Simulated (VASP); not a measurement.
# Au (an interface model) in VASP: notebook

The runs below take Au (an interface model) through single point, with PBE.

All numbers are computed with VASP 6.6.1; they aren't measurements. Logs are shortened: lines on timing, memory, paths and dates and some standing lists are left out, and cuts for length are marked.

## (1) The cell of the first run

The cell holds layers of an interface, 20 atoms: a = 4.158 Å, b = 6.575 Å, c = 13.449 Å, α = 90.00°, β = 90.00°, γ = 90.00°.

## (2) Single point, PBE

File INCAR:

```
SYSTEM = Au
  PREC = Accurate
  ENCUT = 520
  EDIFF = 1E-6
  ISMEAR = 0
  SIGMA = 0.1
  LREAL = Auto
  LASPH = .True.
  NELM = 60
  ALGO = Normal
  ISIF = 2
  LWAVE = .False.
  LCHARG = .False.
  GGA = PE
  NBANDS = 126
  LUSENCCL = .False.
```

File KPOINTS:

```
Automatic mesh
0
Gamma
  8 6 3
  0 0 0
```

File POSCAR:

```
Au
1.0
    4.1581133030      0.0000000000      0.0000000000
    0.0000000000      6.5745544032      0.0000000000
    0.0000000000      0.0000000000     13.4491088064
Au
20
Direct
    0.0000000000      0.6000000000      0.0733270267
    0.0000000000      0.4000000000      0.3666351335
    0.5000000000      0.3000000000      0.0244423422
    0.5000000000      0.9000000000      0.1222117112
    0.5000000000      0.1000000000      0.3177504490
    0.5000000000      0.7000000000      0.4155198179
    0.5000000000      0.5000000000      0.2199810801
    0.0000000000      0.2000000000      0.1710963956
    0.0000000000      0.8000000000      0.2688657646
    0.0000000000      1.0000000000      0.4644045024
    0.5000000000      0.6000000000      0.9155198179
    0.5000000000      0.4000000000      0.6222117112
    0.0000000000      0.3000000000      0.9644045024
    0.0000000000      0.9000000000      0.8666351335
    0.0000000000      0.1000000000      0.6710963956
    0.0000000000      0.7000000000      0.5733270267
    0.0000000000      0.5000000000      0.7688657646
    0.5000000000      0.2000000000      0.8177504490
    0.5000000000      0.8000000000      0.7199810801
    0.5000000000      1.0000000000      0.5244423422
```

Potentials or basis: VASP PAW PBE potentials, release 64 (Au).

Command:

```
cat potpaw_PBE.64/Au/POTCAR > POTCAR
mpirun -np 1 vasp_std > vasp.out
```

OUTCAR:

```text
SYSTEM = Au
   PREC = Accurate
   ENCUT = 520
   EDIFF = 1E-6
   ISMEAR = 0
   LREAL = Auto
   LASPH = .True.
   NELM = 60
   ISIF = 2
   GGA = PE

 ion  position               nearest neighbor table
   1  0.000  0.600  0.073-  13 2.46   8 2.94   7 2.94   7 2.94   4 2.94   4 2.94   3 2.94   3 2.94
                             9 2.94  11 2.97  11 2.97  14 3.41
   2  0.000  0.400  0.367-   6 2.94   6 2.94   9 2.94  10 2.94   7 2.94   7 2.94   5 2.94   5 2.94
                             8 2.94  16 3.41
   3  0.500  0.300  0.024-  13 2.23  13 2.23  11 2.46  18 2.86   8 2.94   8 2.94   1 2.94   1 2.94
                             4 2.94   7 2.94
   4  0.500  0.900  0.122-   5 2.94   8 2.94   8 2.94   7 2.94   9 2.94   9 2.94   1 2.94   1 2.94
                             3 2.94  11 3.41
   5  0.500  0.100  0.318-  20 2.86   4 2.94   9 2.94   9 2.94   6 2.94   7 2.94   8 2.94   8 2.94
                            10 2.94  10 2.94   2 2.94   2 2.94
   6  0.500  0.700  0.416-  20 2.46   9 2.94   9 2.94   7 2.94   2 2.94   2 2.94   5 2.94  10 2.94
                            10 2.94  16 2.97  16 2.97  12 3.41
   7  0.500  0.500  0.220-   6 2.94   4 2.94   5 2.94   2 2.94   1 2.94   1 2.94   2 2.94   8 2.94
                             8 2.94   9 2.94   9 2.94   3 2.94
   8  0.000  0.200  0.171-  13 2.86   4 2.94   4 2.94   1 2.94   5 2.94   5 2.94   3 2.94   3 2.94
                             7 2.94   7 2.94   9 2.94   2 2.94
   9  0.000  0.800  0.269-   6 2.94   6 2.94  10 2.94   5 2.94   5 2.94   2 2.94   4 2.94   4 2.94
[... 9 lines left out ...]
  14  0.000  0.900  0.867-  11 2.94  11 2.94  17 2.94  13 2.94  19 2.94  19 2.94  18 2.94  18 2.94
                            15 2.94   1 3.41
  15  0.000  0.100  0.671-  10 2.86  12 2.94  12 2.94  16 2.94  18 2.94  18 2.94  20 2.94  20 2.94
                            19 2.94  19 2.94  17 2.94  14 2.94
  16  0.000  0.700  0.573-  10 2.46  15 2.94  19 2.94  19 2.94  20 2.94  20 2.94  12 2.94  12 2.94
                            17 2.94   6 2.97   6 2.97   2 3.41
  17  0.000  0.500  0.769-  11 2.94  11 2.94  13 2.94  18 2.94  18 2.94  14 2.94  12 2.94  12 2.94
                            19 2.94  19 2.94  15 2.94  16 2.94
  18  0.500  0.200  0.818-   3 2.86  12 2.94  17 2.94  17 2.94  11 2.94  19 2.94  13 2.94  13 2.94
                            15 2.94  15 2.94  14 2.94  14 2.94
  19  0.500  0.800  0.720-  11 2.94  12 2.94  18 2.94  16 2.94  16 2.94  14 2.94  14 2.94  17 2.94
                            17 2.94  15 2.94  15 2.94  20 2.94
  20  0.500  0.000  0.524-  10 2.23  10 2.23   6 2.46   5 2.86  15 2.94  15 2.94  16 2.94  16 2.94
                            12 2.94  19 2.94

  LATTYP: Found a simple orthorhombic cell.
 ALAT       =     4.1581133030
 B/A-ratio  =     1.5811388301
 C/A-ratio  =     3.2344257663

  Lattice vectors:

 A1 = (   4.1581133030,   0.0000000000,   0.0000000000)
 A2 = (   0.0000000000,   6.5745544032,   0.0000000000)
 A3 = (   0.0000000000,   0.0000000000,  13.4491088064)

Analysis of symmetry for initial positions (statically):
=====================================================================
 Subroutine PRICEL returns:
 Original cell was already a primitive cell.

 Routine SETGRP: Setting up the symmetry group for a
 simple orthorhombic supercell.

 Subroutine GETGRP returns: Found  8 space group operations
 (whereof  2 operations were pure point group operations)
 out of a pool of  8 trial point group operations.

The static configuration has the point symmetry C_1h.
 The point group associated with its full space group is D_2h.

Analysis of symmetry for dynamics (positions and initial velocities):
=====================================================================
 Subroutine PRICEL returns:
 Original cell was already a primitive cell.

 Routine SETGRP: Setting up the symmetry group for a
 simple orthorhombic supercell.

 Subroutine GETGRP returns: Found  8 space group operations
 (whereof  2 operations were pure point group operations)
 out of a pool of  8 trial point group operations.

The dynamic configuration has the point symmetry C_1h.
 The point group associated with its full space group is D_2h.

 Subroutine INISYM returns: Found  8 space group operations
 (whereof  2 operations are pure point group operations),
 and found     1 'primitive' translations

----------------------------------------------------------------------------------------

                                     Primitive cell

  volume of cell :     367.6683

  direct lattice vectors                    reciprocal lattice vectors
     4.158113303  0.000000000  0.000000000     0.240493687  0.000000000  0.000000000
     0.000000000  6.574554403  0.000000000     0.000000000  0.152101563  0.000000000
     0.000000000  0.000000000 13.449108806     0.000000000  0.000000000  0.074354369

  length of vectors
     4.158113303  6.574554403 13.449108806     0.240493687  0.152101563  0.074354369

[... 60 lines left out ...]
  Length of vectors
     0.030061711  0.025350260  0.024784790

  Shift w.r.t. Gamma in fractional coordinates (k-lattice)
     0.000000000  0.000000000  0.000000000

 Subroutine IBZKPT returns following result:
 ===========================================

 Found     40 irreducible k-points:

 Following reciprocal coordinates:
            Coordinates               Weight
  0.000000  0.000000  0.000000      1.000000
  0.125000  0.000000  0.000000      2.000000
  0.250000  0.000000  0.000000      2.000000
  0.375000  0.000000  0.000000      2.000000
  0.500000  0.000000  0.000000      1.000000
  0.000000  0.166667  0.000000      2.000000
[... 16 lines left out ...]
  0.250000  0.000000  0.333333      4.000000
  0.375000  0.000000  0.333333      4.000000
 [... further k-points ...]
   k-points           NKPTS =     40   k-points in BZ     NKDIM =     40   number of bands    NBANDS=    126
   number of dos      NEDOS =    301   number of ions     NIONS =     20
   total plane-waves  NPLWV = 160000
   dimension x,y,z NGX =    32 NGY =   50 NGZ =  100
   dimension x,y,z NGXF=    64 NGYF=  100 NGZF=  200
   ions per type =              20
   NGX,Y,Z   is equivalent  to a cutoff of  12.79, 12.64, 12.36 a.u.
   NGXF,Y,Z  is equivalent  to a cutoff of  25.59, 25.29, 24.72 a.u.
 SYSTEM =  Au
   PREC   = accura    normal or accurate (medium, high low for compatibility)
   ISTART =      0    job   : 0-new  1-cont  2-samecut
   ICHARG =      2    charge: 1-file 2-atom 10-const
   ISPIN  =      1    spin polarized calculation?
   LNONCOLLINEAR =      F non collinear calculations
   LSORBIT =      F    spin-orbit coupling
   LASPH  =      T    aspherical Exc in radial PAW
   ENCUT  =  520.0 eV  38.22 Ry    6.18 a.u.   7.73 12.22 25.01*2*pi/ulx,y,z
   NELM   =     60;   NELMIN=  2; NELMDL= -5     # of ELM steps
   EDIFF  = 0.1E-05   stopping-criterion for ELM
   LREAL  =      T    real-space projection
   EDIFFG = 0.1E-04   stopping-criterion for IOM
   NSW    =      0    number of steps for IOM
   IBRION =     -1    ionic relax: 0-MD 1-quasi-New 2-CG
   NFREE  =      0    steps in history (QN), initial steepest desc. (CG)
   ISIF   =      2    stress and relaxation
   ISYM   =      2    0-nonsym 1-usesym 2-fastsym
   POTIM  = 0.5000    time-step for ionic-motion
   TEBEG  =    0.0;   TEEND  =   0.0 temperature during run
   PSTRESS=    0.0 pullay stress
   NELECT =     220.0000    total number of electrons
   NUPDOWN=      -1.0000    fix difference up-down
   EMIN   =  10.00;   EMAX   =-10.00  energy-range for DOS
   EFERMI =   0.00;   METHOD = LEGACY
   ISMEAR =     0;   SIGMA  =   0.10  broadening in eV -4-tet -1-fermi 0-gaus
   EFERMI_NEDOS =   21; number of points for ismear=-14 and -15
   IALGO  =     38    algorithm
   IMIX   =      4    mixing-type and parameters
     AMIX     =   0.40;   BMIX     =  1.00
     AMIX_MAG =   1.60;   BMIX_MAG =  1.00
  volume/ion in A,a.u.               =      18.38       124.06
  Fermi-wavevector in a.u.,A,eV,Ry     =   1.379527  2.606929 25.893192  1.903096
  Thomas-Fermi vector in A             =   2.504489
   LORBIT       =      0    0 simple, 1 ext, 2 COOP (PROOUT), +10 PAW based schemes
   GGA     = PE    functional components
   LHFCALC =     F    Hartree Fock is set to
   AEXX    =    0.0000 exact exchange contribution
   IVDW    =     0    specifies the selected vdW correction
   LEPSILON=     F    determine dielectric tensor
   LRPA    =     F    only Hartree local field effects (RPA)
 non-spin polarized calculation
 Gauss-broadening in eV      SIGMA  =   0.10
  energy-cutoff  :      520.00
  volume of cell :      367.67
 maximum number of plane-waves:      9940
 NGX is ok and might be reduce to    32
   NGX = 15   NGY = 25   NGZ = 51

 number of electron     220.0000011 magnetization

 Free energy of the ion-electron system (eV)
  ---------------------------------------------------
  ext. energy  EPLUGINS =         0.00000000
  ---------------------------------------------------
  free energy    TOTEN  =       -54.41091222 eV

  energy without entropy =      -54.38094225  energy(sigma->0) =      -54.39592724

 E-fermi :   8.3508     XC(G=0): -12.1521

 val. band max:        8.3478850637   @ k =   0.2500   0.1667   0.3333
 cond. band min:       8.3595445660   @ k =   0.3750   0.0000   0.3333
 fundamental gap:      0.0116595023
 Fermi energy:         8.3507951790

 k-point     1 :       0.0000    0.0000    0.0000
  band No.  band energies     occupation
      1      -1.5337      2.00000
      2      -1.1587      2.00000
      3       0.0651      2.00000
      4       0.1618      2.00000
      5       0.5332      2.00000
      6       0.5434      2.00000
[... 2989 lines left out ...]
    121      10.7644      0.00000
    122      11.1060      0.00000

 [... further k-points ...]

 [bands above 122 left out]

------------------------ aborting loop because EDIFF is reached ----------------------------------------

  FORCE on cell =-STRESS in cart. coord.  units (eV):
  Direction    XX          YY          ZZ          XY          YZ          ZX
  --------------------------------------------------------------------------------------
  -------------------------------------------------------------------------------------
  Total       71.4002784     18.4905607     26.1273905      0.0000000      0.0000000      0.0000000
  in kB      311.1389184     80.5757789    113.8545705      0.0000000      0.0000000      0.0000000
  external PRESSURE =     168.5230893 kB  Pullay stress =       0.0000000 kB

 VOLUME and BASIS-vectors are now :
 -----------------------------------------------------------------------------
  energy-cutoff  :      520.00
  volume of cell :      367.67
      direct lattice vectors                 reciprocal lattice vectors
     4.158113303  0.000000000  0.000000000     0.240493687  0.000000000  0.000000000
     0.000000000  6.574554403  0.000000000     0.000000000  0.152101563  0.000000000
     0.000000000  0.000000000 13.449108806     0.000000000  0.000000000  0.074354369

 POSITION                                       TOTAL-FORCE (eV/Angst)
 -----------------------------------------------------------------------------------
      0.00000      3.94473      0.98618         0.000000      3.424357      1.940737
      0.00000      2.62982      4.93092         0.000000      0.041213      0.219217
      2.07906      1.97237      0.32873        -0.000000     -3.054449      8.587146
      2.07906      5.91710      1.64364         0.000000     -0.041213     -0.219217
      2.07906      0.65746      4.27346        -0.000000      0.473171     -0.359381
      2.07906      4.60219      5.58837        -0.000000     -3.424357     -1.940737
[... 12 lines left out ...]
      2.07906      5.25964      9.68310        -0.000000     -0.083089      0.229288
      2.07906      0.00000      7.05328        -0.000000      3.054449      8.587146
 -----------------------------------------------------------------------------------
    total drift:                                0.000000      0.000000     -0.000019

  FREE ENERGIE OF THE ION-ELECTRON SYSTEM (eV)
  ---------------------------------------------------
  free  energy   TOTEN  =       -54.4109122229 eV

  energy  without entropy=      -54.3809422491  energy(sigma->0) =      -54.39592724
```

Run time: 7.4 min. Hardware: 1 × NVIDIA H100 80GB with 1 thread of AMD EPYC 7R13 (Zen 3), shared host; peak memory 2.1 GiB.

What came out:

```yaml
Free_energy: -54.4109 eV
Pressure: 16.9 GPa
Largest_force: 9.114 eV/Å
Band_gap_on_the_k_mesh: zero (bands 110 and 111 overlap by 1.46 eV)
```

Forces in eV/Å, atoms in the order of the input:
```
Au   0.000  3.424  1.941
Au   0.000  0.041  0.219
Au   0.000 -3.054  8.587
Au   0.000 -0.041 -0.219
Au   0.000  0.473 -0.359
Au   0.000 -3.424 -1.941
Au   0.000  0.083  0.229
Au   0.000 -0.473  0.359
Au   0.000 -0.083 -0.229
Au   0.000  3.054 -8.587
Au   0.000  3.424 -1.941
Au   0.000  0.041 -0.219
Au   0.000 -3.054 -8.587
Au   0.000 -0.041  0.219
Au   0.000  0.473  0.359
Au   0.000 -3.424  1.941
Au   0.000  0.083 -0.229
Au   0.000 -0.473 -0.359
Au   0.000 -0.083  0.229
Au   0.000  3.054  8.587
```

Stress tensor (GPa, compression positive):
```
31.11  0.00  0.00
 0.00  8.06  0.00
 0.00  0.00 11.39
```

Caveat: spin-orbit coupling is left out, which moves the levels of the heavy elements.

## (3) Single point, PBE

This run uses another cell than the first one, of 19.25 Å³/atom.

File INCAR:

```
PREC     = Accurate       # precision mode
ENCUT    = 520            # plane-wave cutoff, eV
EDIFF    = 1E-6           # SCF threshold, eV
ISMEAR   = 0              # smearing method
SIGMA    = 0.1            # smearing width, eV
LREAL    = Auto         
LASPH    = T              # aspherical terms in the spheres
NELM     = 100            # most SCF steps
ALGO     = Normal         # electronic algorithm
ISIF     = 2              # what is computed and relaxed
LWAVE    = F              # write WAVECAR
LCHARG   = T              # write CHGCAR
GGA      = PE             # functional
LELF     = T              # ELF
LVHAR    = T            
NBANDS   = 126            # bands
LUSENCCL = F
```

File KPOINTS:

```
Automatic mesh
0
Gamma
  8 6 3
```

File POSCAR:

```
Au
1.0
    4.1581133030      0.0000000000      0.0000000000
    0.0000000000      6.5745544032      0.0000000000
    0.0000000000      0.0000000000     14.0803743039
Au
20
Direct
    0.0000000000      0.6291267870      0.0662428131
    0.0000000000      0.4054534318      0.3678475254
    0.5000000000      0.2958637211      0.0562586146
    0.5000000000      0.8945465682      0.1209993193
    0.5000000000      0.1093384798      0.3110573673
    0.5000000000      0.6708732130      0.4226040316
    0.5000000000      0.5098227687      0.2273324639
    0.0000000000      0.1906615202      0.1777894774
    0.0000000000      0.7901772313      0.2615143807
    0.0000000000      1.0041362789      0.4325882301
    0.5000000000      0.6291267870      0.9226040316
    0.5000000000      0.4054534318      0.6209993193
    0.0000000000      0.2958637211      0.9325882301
    0.0000000000      0.8945465682      0.8678475254
    0.0000000000      0.1093384798      0.6777894774
    0.0000000000      0.6708732130      0.5662428131
    0.0000000000      0.5098227687      0.7615143807
    0.5000000000      0.1906615202      0.8110573673
    0.5000000000      0.7901772313      0.7273324639
    0.5000000000      1.0041362789      0.5562586146
```

Potentials or basis: VASP PAW PBE potentials, release 64 (Au).

Command:

```
cat potpaw_PBE.64/Au/POTCAR > POTCAR
mpirun -np 1 vasp_std > vasp.out
```

It took 8.3 min on 1 × NVIDIA H100 80GB with 1 thread of AMD EPYC 7R13 (Zen 3), shared host; peak memory 2.2 GiB.

Results (log left out):

| Quantity | Value |
| --- | --- |
| Free energy | -62.6154 eV |
| Pressure | -0.5 GPa |
| Largest force | 0.006 eV/Å |
| Band gap on the k mesh | zero (bands 110 and 111 overlap by 1.45 eV) |

Forces on the atoms (eV/Å):
```
Au   0.000 -0.002  0.001
Au   0.000  0.003  0.001
Au   0.000  0.005  0.002
Au   0.000 -0.003 -0.001
Au   0.000 -0.001  0.001
Au   0.000  0.002 -0.001
Au   0.000  0.001  0.003
Au   0.000  0.001 -0.001
Au   0.000 -0.001 -0.003
Au   0.000 -0.005 -0.002
Au   0.000 -0.002 -0.001
Au   0.000  0.003 -0.001
Au   0.000  0.005 -0.002
Au   0.000 -0.003  0.001
Au   0.000 -0.001 -0.001
Au   0.000  0.002  0.001
Au   0.000  0.001 -0.003
Au   0.000  0.001  0.001
Au   0.000 -0.001  0.003
Au   0.000 -0.005  0.002
```

Stress tensor (GPa, compression positive):
```
 0.06  0.00  0.00
 0.00 -1.29  0.00
 0.00  0.00 -0.23
```

Levels at points of the mesh, in eV from the Fermi level:
| k point | band 108 | band 109 | band 110 | band 111 | band 112 | band 113 |
| --- | --- | --- | --- | --- | --- | --- |
| (0.00, 0.00, 0.00) | -1.01 | -0.49 | -0.47 | -0.42 | 1.14 | 1.21 |
| (0.50, 0.00, 0.00) | -0.37 | -0.04 | -0.04 | 0.49 | 0.49 | 0.67 |
| (0.00, 0.50, 0.00) | -1.03 | -1.01 | -0.91 | 1.70 | 1.76 | 2.01 |
| (0.50, 0.50, 0.00) | -1.12 | -0.93 | -0.93 | -0.83 | -0.83 | 0.24 |

Caveat: spin-orbit coupling is left out, which moves the levels of the heavy elements.

(Part 1 of 2 ends here.)
